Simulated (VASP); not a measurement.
# TbSe (Fm-3m) in VASP: further runs

Runs on TbSe. Level: LDA. Tasks: single point.

Program: VASP 6.6.1. These are calculated values, not measurements. Logs are shortened: lines on timing, memory, paths and dates and some standing lists are left out, and cuts for length are marked.

## (1) The structure

Symmetry: Fm-3m, No. 225, cubic system. The conventional cell has a = 5.741 Å, b = 5.741 Å, c = 5.741 Å, α = 90.00°, β = 90.00°, γ = 90.00°. Around Tb (site symmetry m-3m) lie 6 Se at 2.87 Å. Around Se (site symmetry m-3m) lie 6 Tb at 2.87 Å.

## (2) Single point, LDA, collinear spin, ferromagnetic start

Contents of INCAR:

```
PREC     = Accurate       # precision mode
ENCUT    = 520            # plane-wave cutoff, eV
EDIFF    = 1E-6           # SCF threshold, eV
ISMEAR   = 0              # smearing method
SIGMA    = 0.05           # smearing width, eV
LREAL    = F              # projectors in reciprocal space
LASPH    = T              # aspherical terms in the spheres
NELM     = 100            # most SCF steps
ALGO     = Normal         # electronic algorithm
ISIF     = 2              # what is computed and relaxed
LWAVE    = F              # write WAVECAR
LCHARG   = F              # write CHGCAR
ISPIN    = 2              # spin polarisation
MAGMOM   = 6 0            # initial moments
LORBIT   = 11             # projections on sites
LMAXMIX  = 6              # l up to which the mixer works
GGA      = CA             # functional
ADDGRID  = F
```

Contents of KPOINTS:

```
Automatic mesh
0
Gamma
  6 6 6
```

Contents of POSCAR:

```
TbSe
1.0
    0.0000000000      2.8705000000      2.8705000000
    2.8705000000      0.0000000000      2.8705000000
    2.8705000000      2.8705000000      0.0000000000
Tb Se
1 1
Direct
    0.0000000000      0.0000000000      0.0000000000
    0.5000000000      0.5000000000      0.5000000000
```

Potentials or basis: VASP PAW PBE potentials, release 64 (Tb, Se).

Launch:

```console
> cat potpaw_PBE.64/Tb/POTCAR potpaw_PBE.64/Se/POTCAR > POTCAR
> mpirun -np 1 vasp_std > vasp.out
```

OUTCAR:

```text
PREC = Accurate
   ENCUT = 520
   EDIFF = 1E-6
   ISMEAR = 0
   LREAL = F
   LASPH = T
   NELM = 100
   ISIF = 2
   ISPIN = 2
   LORBIT = 11
   GGA = CA

 Found     16 irreducible k-points:

 Following reciprocal coordinates:
            Coordinates               Weight
  0.000000  0.000000  0.000000      1.000000
  0.166667  0.000000  0.000000      8.000000
  0.333333  0.000000  0.000000      8.000000
  0.500000  0.000000  0.000000      4.000000
  0.166667  0.166667  0.000000      6.000000
  0.333333  0.166667  0.000000     24.000000
   k-points           NKPTS =     16   k-points in BZ     NKDIM =     16   number of bands    NBANDS=     19
   number of dos      NEDOS =    301   number of ions     NIONS =      2
   total plane-waves  NPLWV =  27000
   dimension x,y,z NGX =    30 NGY =   30 NGZ =   30
   dimension x,y,z NGXF=    60 NGYF=   60 NGZF=   60
   ions per type =               1   1
   NGX,Y,Z   is equivalent  to a cutoff of  12.29, 12.29, 12.29 a.u.
   NGXF,Y,Z  is equivalent  to a cutoff of  24.57, 24.57, 24.57 a.u.
 SYSTEM =  unknown system
   PREC   = accura    normal or accurate (medium, high low for compatibility)
   ISTART =      0    job   : 0-new  1-cont  2-samecut
   ICHARG =      2    charge: 1-file 2-atom 10-const
   ISPIN  =      2    spin polarized calculation?
   LNONCOLLINEAR =      F non collinear calculations
   LSORBIT =      F    spin-orbit coupling
   LASPH  =      T    aspherical Exc in radial PAW
   ENCUT  =  520.0 eV  38.22 Ry    6.18 a.u.   7.55  7.55  7.55*2*pi/ulx,y,z
   NELM   =    100;   NELMIN=  2; NELMDL= -5     # of ELM steps
   EDIFF  = 0.1E-05   stopping-criterion for ELM
[... 8 lines left out ...]
   TEBEG  =    0.0;   TEEND  =   0.0 temperature during run
   PSTRESS=    0.0 pullay stress
   NELECT =      25.0000    total number of electrons
   NUPDOWN=      -1.0000    fix difference up-down
   EMIN   =  10.00;   EMAX   =-10.00  energy-range for DOS
   EFERMI =   0.00;   METHOD = LEGACY
   ISMEAR =     0;   SIGMA  =   0.05  broadening in eV -4-tet -1-fermi 0-gaus
   EFERMI_NEDOS =   21; number of points for ismear=-14 and -15
   IALGO  =     38    algorithm
   IMIX   =      4    mixing-type and parameters
     AMIX     =   0.40;   BMIX     =  1.00
     AMIX_MAG =   1.60;   BMIX_MAG =  1.00
  volume/ion in A,a.u.               =      23.65       159.61
  Fermi-wavevector in a.u.,A,eV,Ry     =   1.323591  2.501225 23.835969  1.751894
  Thomas-Fermi vector in A             =   2.453188
   LORBIT       =     11    0 simple, 1 ext, 2 COOP (PROOUT), +10 PAW based schemes
   GGA     = CA    functional components
   LHFCALC =     F    Hartree Fock is set to
   AEXX    =    0.0000 exact exchange contribution
   IVDW    =     0    specifies the selected vdW correction
   LEPSILON=     F    determine dielectric tensor
   LRPA    =     F    only Hartree local field effects (RPA)
 spin polarized calculation
 Gauss-broadening in eV      SIGMA  =   0.05
  energy-cutoff  :      520.00
  volume of cell :       47.30
 maximum number of plane-waves:      1303
   NGX = 15   NGY = 15   NGZ = 15

 number of electron      24.9999996 magnetization       5.5785833

 Free energy of the ion-electron system (eV)
  ---------------------------------------------------
  ext. energy  EPLUGINS =         0.00000000
  ---------------------------------------------------
  free energy    TOTEN  =       -17.83761638 eV

  energy without entropy =      -17.81716570  energy(sigma->0) =      -17.82739104

 E-fermi :   4.9699     XC(G=0): -10.8496

 val. band max:        4.9698033696   @ k =   0.5000   0.1667   0.0000
 cond. band min:       4.9754405004   @ k =  -0.3333   0.3333   0.0000
 fundamental gap:      0.0056371309
 Fermi energy:         4.9699138613

 spin component 1

 k-point     1 :       0.0000    0.0000    0.0000
  band No.  band energies     occupation
      1     -40.9251      1.00000
      2     -17.7380      1.00000
      3     -17.7380      1.00000
      4     -17.7380      1.00000
      5      -9.7247      1.00000
      6       0.7277      1.00000
[... 11 lines left out ...]
     18       5.2859      0.00000
     19       6.0893      0.00000

 k-point     2 :       0.1667    0.0000    0.0000
  band No.  band energies     occupation
      1     -40.9217      1.00000
      2     -17.8331      1.00000
      3     -17.7436      1.00000
      4     -17.7436      1.00000
      5      -9.4530      1.00000
      6       0.4108      1.00000
[... 11 lines left out ...]
     18       5.8083      0.00000
     19       7.4703      0.00000

 k-point     3 :       0.3333    0.0000    0.0000
  band No.  band energies     occupation
      1     -40.9149      1.00000
      2     -18.0126      1.00000
      3     -17.7548      1.00000
      4     -17.7548      1.00000
      5      -8.8722      1.00000
      6      -0.7960      1.00000
[... 11 lines left out ...]
     18       7.0472      0.00000
     19       9.3718      0.00000

 k-point     4 :       0.5000    0.0000    0.0000
  band No.  band energies     occupation
      1     -40.9114      1.00000
      2     -18.0977      1.00000
      3     -17.7603      1.00000
      4     -17.7603      1.00000
      5      -8.5528      1.00000
      6      -1.4426      1.00000
[... 11 lines left out ...]
     18       8.0615      0.00000
     19       8.0615      0.00000

 k-point     5 :       0.1667    0.1667    0.0000
  band No.  band energies     occupation
      1     -40.9205      1.00000
      2     -17.8235      1.00000
      3     -17.7633      1.00000
      4     -17.7633      1.00000
      5      -9.4109      1.00000
      6       0.2129      1.00000
[... 11 lines left out ...]
     18       6.5439      0.00000
     19       6.6630      0.00000

 k-point     6 :       0.3333    0.1667    0.0000
  band No.  band energies     occupation
      1     -40.9149      1.00000
      2     -17.9489      1.00000
      3     -17.7815      1.00000
      4     -17.7781      1.00000
      5      -9.0470      1.00000
      6      -0.4338      1.00000
[... 11 lines left out ...]
     18       7.3575      0.00000
     19       8.2329      0.00000

 [... further k-points ...]

 spin component 2

 k-point     1 :       0.0000    0.0000    0.0000
  band No.  band energies     occupation
      1     -38.6613      1.00000
      2     -16.0968      1.00000
      3     -16.0968      1.00000
      4     -16.0968      1.00000
      5      -9.7024      1.00000
      6       2.2086      1.00000
[... 11 lines left out ...]
     18       5.6295      0.00000
     19       6.2129      0.00000

 k-point     2 :       0.1667    0.0000    0.0000
  band No.  band energies     occupation
      1     -38.6569      1.00000
      2     -16.2292      1.00000
      3     -16.1033      1.00000
      4     -16.1033      1.00000
      5      -9.3981      1.00000
      6       0.9826      1.00000
[... 11 lines left out ...]
     18       6.2566      0.00000
     19       7.8928      0.00000

 k-point     3 :       0.3333    0.0000    0.0000
  band No.  band energies     occupation
      1     -38.6480      1.00000
      2     -16.4715      1.00000
      3     -16.1163      1.00000
      4     -16.1163      1.00000
      5      -8.7637      1.00000
      6      -0.6655      1.00000
[... 11 lines left out ...]
     18       7.5578      0.00000
     19       9.6210      0.00000

 k-point     4 :       0.5000    0.0000    0.0000
  band No.  band energies     occupation
      1     -38.6436      1.00000
      2     -16.5835      1.00000
      3     -16.1228      1.00000
      4     -16.1228      1.00000
      5      -8.4216      1.00000
      6      -1.3534      1.00000
[... 11 lines left out ...]
     18       8.6465      0.00000
     19       8.6465      0.00000

 k-point     5 :       0.1667    0.1667    0.0000
  band No.  band energies     occupation
      1     -38.6554      1.00000
      2     -16.2167      1.00000
      3     -16.1286      1.00000
      4     -16.1286      1.00000
      5      -9.3554      1.00000
      6       0.5321      1.00000
[... 11 lines left out ...]
     18       6.9390      0.00000
     19       7.1562      0.00000

 k-point     6 :       0.3333    0.1667    0.0000
  band No.  band energies     occupation
      1     -38.6480      1.00000
      2     -16.3838      1.00000
      3     -16.1511      1.00000
      4     -16.1467      1.00000
      5      -8.9675      1.00000
      6      -0.2907      1.00000
[... 11 lines left out ...]
     18       7.8737      0.00000
     19       8.7647      0.00000

 [... further k-points ...]
[... 5 lines left out ...]
  --------------------------------------------------------------------------------------
  -------------------------------------------------------------------------------------
  Total       -0.8629707     -0.8629707     -0.8629707      0.0000000      0.0000000     -0.0000000
  in kB      -29.2283292    -29.2283292    -29.2283292      0.0000000      0.0000000     -0.0000000
  external PRESSURE =     -29.2283292 kB  Pullay stress =       0.0000000 kB

 VOLUME and BASIS-vectors are now :
 -----------------------------------------------------------------------------
  energy-cutoff  :      520.00
  volume of cell :       47.30
      direct lattice vectors                 reciprocal lattice vectors
     0.000000000  2.870500000  2.870500000    -0.174185682  0.174185682  0.174185682
     2.870500000  0.000000000  2.870500000     0.174185682 -0.174185682  0.174185682
     2.870500000  2.870500000  0.000000000     0.174185682  0.174185682 -0.174185682

 POSITION                                       TOTAL-FORCE (eV/Angst)
 -----------------------------------------------------------------------------------
      0.00000      0.00000      0.00000        -0.000000      0.000000      0.000000
      2.87050      2.87050      2.87050         0.000000     -0.000000     -0.000000
 -----------------------------------------------------------------------------------
    total drift:                               -0.000000      0.000000      0.000000

  FREE ENERGIE OF THE ION-ELECTRON SYSTEM (eV)
  ---------------------------------------------------
  free  energy   TOTEN  =       -17.8376163789 eV

  energy  without entropy=      -17.8171657047  energy(sigma->0) =      -17.82739104

 total charge

# of ion       s       p       d       f       tot
--------------------------------------------------
    1        2.020   5.620   0.494   8.227  16.362
    2        1.437   2.471   0.041   0.000   3.948
--------------------------------------------------
tot          3.457   8.091   0.535   8.227  20.310

 magnetization (x)

# of ion       s       p       d       f       tot
--------------------------------------------------
    1       -0.004  -0.046   0.027   5.556   5.534
    2       -0.002  -0.013  -0.004   0.000  -0.019
--------------------------------------------------
tot         -0.005  -0.060   0.024   5.556   5.515
```

It took 31 s on 1 thread of Intel Xeon 6975P-C (Granite Rapids), shared host; peak memory 0.19 GiB.

These settings aren't checked as converged: the numbers below hold their error.

Results:

| Item | Value |
| --- | --- |
| Free energy | -17.8376 eV |
| Pressure | -2.9 GPa |
| Band gap on the k mesh | none (metal or under the smearing width) |
| Net moment | 5.58 μB per cell |
| Site moments | Tb +5.53; Se -0.02 μB |
| Valence electrons inside the program's atomic spheres | Tb 16.36; Se 3.95 |

Caveat: the magnetic or orbital state may not be the lowest; the PAW data sets were made with another functional, which shifts forces and pressure a little; spin-orbit coupling is left out, which moves the levels of the heavy elements; without U or exact exchange the f levels are misplaced, which can shift volumes.

(Continued in part 2 of 2.)
